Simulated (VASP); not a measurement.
**VASP inputs for CsGeI3 (strained measured structure)**

INCAR

```
PREC = Accurate
LWAVE = .FALSE.
EDIFF = 1E-7
LCHARG = .FALSE.
LREAL = .FALSE.
ENCUT = 520
NBANDS = 30
LASPH = .TRUE.
NELM = 120
NSW = 0
ISIF = 2
ISMEAR = -1
IBRION = -1
SIGMA = 0.02
GGA = PE
```

KPOINTS

```
KPOINTS created by Atomic Simulation Environment
0
Gamma
4 4 4
0 0 0
```

KPOINTS_OPT

```
special points
8
Reciprocal
0.0000000000 0.0000000000 0.0000000000 1
0.5000000000 0.5000000000 0.5000000000 1
0.5359792026 0.4640207974 0.5000000000 1
0.5000000000 -0.4640207974 0.4640207974 1
0.5000000000 0.0000000000 0.0000000000 1
0.4820103987 -0.4820103987 0.0000000000 1
0.5179896013 0.0000000000 0.4820103987 1
0.5000000000 0.0000000000 0.5000000000 1
```

POSCAR

```
Cs Ge I
 1.0000000000000000
     4.2772461459855178    2.4694692137916947    3.6559314966887424
    -4.2772461459855178    2.4694692137916947    3.6559314966887424
     0.0000000000000000   -4.9389384275333894    3.6559314967225158
 Cs  Ge  I
   1   1   3
Cartesian
  0.0000000000000000  0.0000000000005122  0.1123537465241592
 -0.0000000000000000  0.0000000000273281  5.9947093653629473
 -2.0774340500553867  1.1994071080565922  7.3309184681568711
  0.0000000000000002 -2.3988142160129251  7.3309184681732749
  2.0774340500553872  1.1994071080565922  7.3309184681568711
```

VASP ran with the recommended PBE PAW datasets (44 valence electrons in the cell).

Problem. What does this run give?

Solution. gap between bands v and c 1.12 eV; least direct gap 1.12 eV; pressure 0.3 GPa; largest force 0.20 eV/Å.

Band v is the last that the valence electrons fill when counted band by band, and c is the next. Levels in eV from the top of v:

```tsv
point	v−1	v	c	c+1
Γ	-1.41	-1.35	2.99	3.43
T	-0.98	0.00	1.12	1.56
H_2	-0.99	-0.04	1.14	1.59
H_0	-0.99	-0.04	1.14	1.59
L	-1.50	-1.02	1.96	3.96
S_0	-1.01	-0.49	1.56	1.94
S_2	-1.01	-0.49	1.56	1.94
F	-1.00	-0.48	1.55	1.93
```

The PBE single point behind this (5 atoms in its input) took 1.9 min of wall time on one MPI rank of Intel Xeon Platinum 8488C. The command was `mpirun -np 1 vasp_std`. The host was shared, so the time is rough.
